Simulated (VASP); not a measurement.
# CdS (Greenockite) (P6_3mc) in VASP: single point with r2SCAN

Aim: the single point of CdS (Greenockite) with r2SCAN.

Everything below comes from runs of VASP 6.6.1. Logs are shortened: lines on timing, memory, paths and dates and some standing lists are left out, and cuts for length are marked.

**The experiment to reproduce.**

From “Isotope dependence of band-gap energy”, 2008, arxiv:0807.2152, for a bulk crystal of CdS: band gap 2.5809 ± 0.0002 eV.

The results are compared with them further down.

## (1) The crystal as given

Symmetry: P6_3mc, No. 186, hexagonal system. The conventional cell has a = 4.150 Å, b = 4.150 Å, c = 6.737 Å, α = 90.00°, β = 90.00°, γ = 120.00°. Cd (site symmetry 3m) has 4 S at 2.53 to 2.54 Å as nearest neighbours. S (site symmetry 3m) is surrounded by 4 Cd at 2.53 to 2.54 Å.

## (2) Single point, r2SCAN

Input file POSCAR:

```
CdS
1.0
    4.1500000000      0.0000000000      0.0000000000
   -2.0750000000      3.5940054257      0.0000000000
    0.0000000000      0.0000000000      6.7370000000
Cd S
2 2
Direct
    0.6666666667      0.3333333333      0.5000000000
    0.3333333333      0.6666666667      0.0000000000
    0.6666666667      0.3333333333      0.8750000000
    0.3333333333      0.6666666667      0.3750000000
```

Input file INCAR.step1:

```
SYSTEM = CdS
PREC = Accurate
ENCUT = 520
ISMEAR = 0
SIGMA = 0.01
LREAL = .False.
LASPH = .True.
NELM = 100
NBANDS = 26
GGA = PE
ALGO = Normal
EDIFF = 1E-4
LWAVE = .True.
LCHARG = .False.
```

Input file INCAR.step2:

```
SYSTEM = CdS
PREC = Accurate
ENCUT = 520
EDIFF = 1E-6
ISMEAR = 0
SIGMA = 0.01
LREAL = .False.
LASPH = .True.
NELM = 100
ALGO = Normal
ISIF = 2
LWAVE = .False.
LCHARG = .True.
METAGGA = R2SCAN
LMIXTAU = .True.
LELF = .True.
LVHAR = .True.
NBANDS = 26
ISTART = 1
```

Input file KPOINTS:

```
Automatic mesh
0
Gamma
  6 6 4
  0 0 0
```

Potentials or basis: VASP PAW PBE potentials, release 64 (Cd, S).

Run with:

```
> cat potpaw_PBE.64/Cd/POTCAR potpaw_PBE.64/S/POTCAR > POTCAR
> cp INCAR.step1 INCAR
> mpirun -np 1 vasp_std > vasp.out
> cp INCAR.step2 INCAR
> mpirun -np 1 vasp_std > vasp.out
```

OUTCAR:

```text
SYSTEM = CdS
   PREC = Accurate
   ENCUT = 520
   EDIFF = 1E-6
   ISMEAR = 0
   LREAL = .False.
   LASPH = .True.
   NELM = 100
   ISIF = 2
   METAGGA = R2SCAN
   ISTART = 1

 ion  position               nearest neighbor table
   1  0.667  0.333  0.500-   3 2.53   4 2.54   4 2.54   4 2.54
   2  0.333  0.667  0.000-   4 2.53   3 2.54   3 2.54   3 2.54
   3  0.667  0.333  0.875-   1 2.53   2 2.54   2 2.54   2 2.54
   4  0.333  0.667  0.375-   2 2.53   1 2.54   1 2.54   1 2.54

  LATTYP: Found a hexagonal cell.
 ALAT       =     4.1500000000
 C/A-ratio  =     1.6233734940

  Lattice vectors:

 A1 = (   4.1500000000,   0.0000000000,   0.0000000000)
 A2 = (  -2.0750000000,   3.5940054257,   0.0000000000)
 A3 = (   0.0000000000,   0.0000000000,   6.7370000000)

Analysis of symmetry for initial positions (statically):
=====================================================================
 Subroutine PRICEL returns:
 Original cell was already a primitive cell.

 Routine SETGRP: Setting up the symmetry group for a
 hexagonal supercell.

 Subroutine GETGRP returns: Found 12 space group operations
 (whereof  6 operations were pure point group operations)
 out of a pool of 24 trial point group operations.

The static configuration has the point symmetry C_3v.
 The point group associated with its full space group is C_6v.

Analysis of symmetry for dynamics (positions and initial velocities):
=====================================================================
 Subroutine PRICEL returns:
 Original cell was already a primitive cell.

 Routine SETGRP: Setting up the symmetry group for a
 hexagonal supercell.

 Subroutine GETGRP returns: Found 12 space group operations
 (whereof  6 operations were pure point group operations)
 out of a pool of 24 trial point group operations.

The dynamic configuration has the point symmetry C_3v.
 The point group associated with its full space group is C_6v.

 Subroutine INISYM returns: Found 12 space group operations
 (whereof  6 operations are pure point group operations),
 and found     1 'primitive' translations

----------------------------------------------------------------------------------------

                                     Primitive cell

  volume of cell :     100.4832

  direct lattice vectors                    reciprocal lattice vectors
     4.150000000  0.000000000  0.000000000     0.240963855  0.139120547  0.000000000
    -2.075000000  3.594005426  0.000000000     0.000000000  0.278241094  0.000000000
     0.000000000  0.000000000  6.737000000     0.000000000  0.000000000  0.148434021

  length of vectors
     4.150000000  4.150000000  6.737000000     0.278241094  0.278241094  0.148434021

  position of ions in fractional coordinates (direct lattice)
     0.666666667  0.333333333  0.500000000
     0.333333333  0.666666667  0.000000000
     0.666666667  0.333333333  0.875000000
     0.333333333  0.666666667  0.375000000

  ion indices of the primitive-cell ions
   primitive index   ion index
                 1           1
                 2           2
                 3           3
                 4           4

----------------------------------------------------------------------------------------

 KPOINTS: Automatic mesh

Automatic generation of k-mesh.
 Grid dimensions read from file:
 generate k-points for:    6    6    4

 Generating k-lattice:

  Cartesian coordinates                     Fractional coordinates (reciprocal lattice)
     0.040160643  0.023186758  0.000000000     0.166666667  0.000000000  0.000000000
     0.000000000  0.046373516  0.000000000     0.000000000  0.166666667  0.000000000
     0.000000000  0.000000000  0.037108505     0.000000000  0.000000000  0.250000000

  Length of vectors
     0.046373516  0.046373516  0.037108505

  Shift w.r.t. Gamma in fractional coordinates (k-lattice)
     0.000000000  0.000000000  0.000000000

 Subroutine IBZKPT returns following result:
 ===========================================

 Found     21 irreducible k-points:

 Following reciprocal coordinates:
            Coordinates               Weight
  0.000000  0.000000  0.000000      1.000000
  0.166667 -0.000000  0.000000      6.000000
  0.333333  0.000000  0.000000      6.000000
  0.500000 -0.000000  0.000000      3.000000
  0.166667  0.166667  0.000000      6.000000
  0.333333  0.166667  0.000000     12.000000
[... 13 lines left out ...]
  0.333333  0.166667  0.500000     12.000000
  0.333333  0.333333  0.500000      2.000000
   k-points           NKPTS =     21   k-points in BZ     NKDIM =     21   number of bands    NBANDS=     26
   number of dos      NEDOS =    301   number of ions     NIONS =      4
   total plane-waves  NPLWV =  51200
   dimension x,y,z NGX =    32 NGY =   32 NGZ =   50
   dimension x,y,z NGXF=    64 NGYF=   64 NGZF=  100
   ions per type =               2   2
   NGX,Y,Z   is equivalent  to a cutoff of  12.82, 12.82, 12.34 a.u.
   NGXF,Y,Z  is equivalent  to a cutoff of  25.64, 25.64, 24.68 a.u.
 SYSTEM =  CdS
   PREC   = accura    normal or accurate (medium, high low for compatibility)
   ISTART =      1    job   : 0-new  1-cont  2-samecut
   ICHARG =      0    charge: 1-file 2-atom 10-const
   ISPIN  =      1    spin polarized calculation?
   LNONCOLLINEAR =      F non collinear calculations
   LSORBIT =      F    spin-orbit coupling
   LASPH  =      T    aspherical Exc in radial PAW
   ENCUT  =  520.0 eV  38.22 Ry    6.18 a.u.   7.72  7.72 12.53*2*pi/ulx,y,z
   NELM   =    100;   NELMIN=  2; NELMDL=  0     # of ELM steps
   EDIFF  = 0.1E-05   stopping-criterion for ELM
   LREAL  =      F    real-space projection
   EDIFFG = 0.1E-04   stopping-criterion for IOM
   NSW    =      0    number of steps for IOM
   IBRION =     -1    ionic relax: 0-MD 1-quasi-New 2-CG
   NFREE  =      0    steps in history (QN), initial steepest desc. (CG)
   ISIF   =      2    stress and relaxation
   ISYM   =      2    0-nonsym 1-usesym 2-fastsym
   POTIM  = 0.5000    time-step for ionic-motion
   TEBEG  =    0.0;   TEEND  =   0.0 temperature during run
   PSTRESS=    0.0 pullay stress
   NELECT =      36.0000    total number of electrons
   NUPDOWN=      -1.0000    fix difference up-down
   EMIN   =  10.00;   EMAX   =-10.00  energy-range for DOS
   EFERMI =   0.00;   METHOD = LEGACY
   ISMEAR =     0;   SIGMA  =   0.01  broadening in eV -4-tet -1-fermi 0-gaus
   EFERMI_NEDOS =   21; number of points for ismear=-14 and -15
   IALGO  =     38    algorithm
   IMIX   =      4    mixing-type and parameters
     AMIX     =   0.40;   BMIX     =  1.00
     AMIX_MAG =   1.60;   BMIX_MAG =  1.00
  volume/ion in A,a.u.               =      25.12       169.52
  Fermi-wavevector in a.u.,A,eV,Ry     =   1.162727  2.197236 18.394190  1.351935
  Thomas-Fermi vector in A             =   2.299285
   LORBIT       =      0    0 simple, 1 ext, 2 COOP (PROOUT), +10 PAW based schemes
   METAGGA = R2SCAN    functional components
   LHFCALC =     F    Hartree Fock is set to
   AEXX    =    0.0000 exact exchange contribution
   IVDW    =     0    specifies the selected vdW correction
   LEPSILON=     F    determine dielectric tensor
   LRPA    =     F    only Hartree local field effects (RPA)
 non-spin polarized calculation
 Gauss-broadening in eV      SIGMA  =   0.01
  energy-cutoff  :      520.00
  volume of cell :      100.48
 maximum number of plane-waves:      2731
 NGX is ok and might be reduce to    32
   NGX = 15   NGY = 15   NGZ = 25

 number of electron      35.9999996 magnetization

 Free energy of the ion-electron system (eV)
  ---------------------------------------------------
  ext. energy  EPLUGINS =         0.00000000
  ---------------------------------------------------
  free energy    TOTEN  =       -59.37508215 eV

  energy without entropy =      -59.37508215  energy(sigma->0) =      -59.37508215

 E-fermi :   1.0087     XC(G=0):  -9.6647

 val. band max:        0.9407480607   @ k =   0.0000   0.0000   0.0000
 cond. band min:       2.5933509981   @ k =   0.0000   0.0000   0.0000
 fundamental gap:      1.6526029374
 Fermi energy:         1.0086952134

 k-point     1 :       0.0000    0.0000    0.0000
  band No.  band energies     occupation
      1     -11.8588      2.00000
      2     -11.4310      2.00000
      3      -6.9707      2.00000
      4      -6.9481      2.00000
      5      -6.9481      2.00000
      6      -6.8554      2.00000
[... 18 lines left out ...]
     25       9.0801      0.00000
     26       9.0876      0.00000

 k-point     2 :       0.1667   -0.0000    0.0000
  band No.  band energies     occupation
      1     -11.7659      2.00000
      2     -11.3918      2.00000
      3      -6.9356      2.00000
      4      -6.9110      2.00000
      5      -6.8737      2.00000
      6      -6.8071      2.00000
[... 18 lines left out ...]
     25       8.9985      0.00000
     26       9.6702      0.00000

 k-point     3 :       0.3333    0.0000    0.0000
  band No.  band energies     occupation
      1     -11.5651      2.00000
      2     -11.3267      2.00000
      3      -6.8770      2.00000
      4      -6.8536      2.00000
      5      -6.7274      2.00000
      6      -6.6922      2.00000
[... 18 lines left out ...]
     25       9.7080      0.00000
     26      10.4136      0.00000

 k-point     4 :       0.5000   -0.0000    0.0000
  band No.  band energies     occupation
      1     -11.4462      2.00000
      2     -11.3123      2.00000
      3      -6.8582      2.00000
      4      -6.8355      2.00000
      5      -6.6408      2.00000
      6      -6.6388      2.00000
[... 18 lines left out ...]
     25       9.8129      0.00000
     26      11.7549      0.00000
[... 409 lines left out ...]
      1     -11.4711      2.00000
      2     -11.4711      2.00000
      3      -6.8238      2.00000
      4      -6.8238      2.00000
      5      -6.7931      2.00000
      6      -6.7931      2.00000
[... 18 lines left out ...]
     25       9.4548      0.00000
     26       9.4548      0.00000

 k-point    20 :       0.3333    0.1667    0.5000
  band No.  band energies     occupation
      1     -11.3701      2.00000
      2     -11.3701      2.00000
      3      -6.7965      2.00000
      4      -6.7965      2.00000
      5      -6.7432      2.00000
      6      -6.7432      2.00000
[... 18 lines left out ...]
     25       9.9377      0.00000
     26       9.9377      0.00000

 k-point    21 :       0.3333    0.3333    0.5000
  band No.  band energies     occupation
      1     -11.3375      2.00000
      2     -11.3375      2.00000
      3      -6.7669      2.00000
      4      -6.7669      2.00000
      5      -6.7423      2.00000
      6      -6.7423      2.00000
[... 18 lines left out ...]
     25      10.7087      0.00000
     26      10.7087      0.00000

------------------------ aborting loop because EDIFF is reached ----------------------------------------

  FORCE on cell =-STRESS in cart. coord.  units (eV):
  Direction    XX          YY          ZZ          XY          YZ          ZX
  --------------------------------------------------------------------------------------
  -------------------------------------------------------------------------------------
  Total        0.5118802      0.5118802      0.8909437      0.0000000      0.0000000      0.0000000
  in kB        8.1617927      8.1617927     14.2058583      0.0000000      0.0000000      0.0000000
  external PRESSURE =      10.1764812 kB  Pullay stress =       0.0000000 kB

 VOLUME and BASIS-vectors are now :
 -----------------------------------------------------------------------------
  energy-cutoff  :      520.00
  volume of cell :      100.48
      direct lattice vectors                 reciprocal lattice vectors
     4.150000000  0.000000000  0.000000000     0.240963855  0.139120547  0.000000000
    -2.075000000  3.594005426  0.000000000     0.000000000  0.278241094  0.000000000
     0.000000000  0.000000000  6.737000000     0.000000000  0.000000000  0.148434021

 POSITION                                       TOTAL-FORCE (eV/Angst)
 -----------------------------------------------------------------------------------
      2.07500      1.19800      3.36850        -0.000000      0.000000     -0.071972
     -0.00000      2.39600      0.00000         0.000000     -0.000000     -0.071972
      2.07500      1.19800      5.89487         0.000000      0.000000      0.071972
     -0.00000      2.39600      2.52637        -0.000000      0.000000      0.071972
 -----------------------------------------------------------------------------------
    total drift:                               -0.000000     -0.000000     -0.005723

  FREE ENERGIE OF THE ION-ELECTRON SYSTEM (eV)
  ---------------------------------------------------
  free  energy   TOTEN  =       -59.3750821546 eV

  energy  without entropy=      -59.3750821546  energy(sigma->0) =      -59.37508215
```

It took 2 min on 1 thread of Intel Xeon Platinum 8375C at 2.90GHz (Ice Lake), shared host; peak memory 0.24 GiB.

Results:

```
Free energy            : -59.3751 eV
Pressure               : 1.0 GPa
Largest force          : 0.072 eV/Å
Band gap on the k mesh : 1.65 eV, direct
```

Forces in eV/Å, atoms in the order of the input:
```
Cd   0.000  0.000 -0.072
Cd   0.000  0.000 -0.072
S    0.000  0.000  0.072
S    0.000  0.000  0.072
```

Levels at points of the mesh, in eV from the valence-band top:
```tsv
k point	band 14	band 15	band 16	band 17	band 18	band 19	band 20	band 21	band 22	band 23
(0.00, 0.00, 0.00)	-0.77	-0.77	-0.04	0.00	0.00	1.65	3.25	6.99	6.99	7.34
(0.50, 0.00, 0.00)	-3.48	-2.67	-1.89	-1.31	-0.74	4.18	4.25	5.42	6.88	7.47
(0.00, 0.00, 0.50)	-2.45	-0.40	-0.40	-0.40	-0.40	3.30	3.30	6.65	6.65	7.33
(0.50, 0.00, 0.50)	-4.12	-1.35	-1.35	-1.34	-1.34	3.87	3.87	5.82	5.82	8.37
```

Caveat: the PAW data sets were made with another functional, which shifts forces and pressure a little.

## (3) How close it comes

Step 2. Measured gap of CdS: 2.5809 eV (quoted in “Isotope dependence of band-gap energy”, 2008, arxiv:0807.2152). This calculation gives 1.65 eV (-0.93 eV). Spin-orbit coupling on Cd is left out. The value is that of r2SCAN, without temperature or zero-point motion.
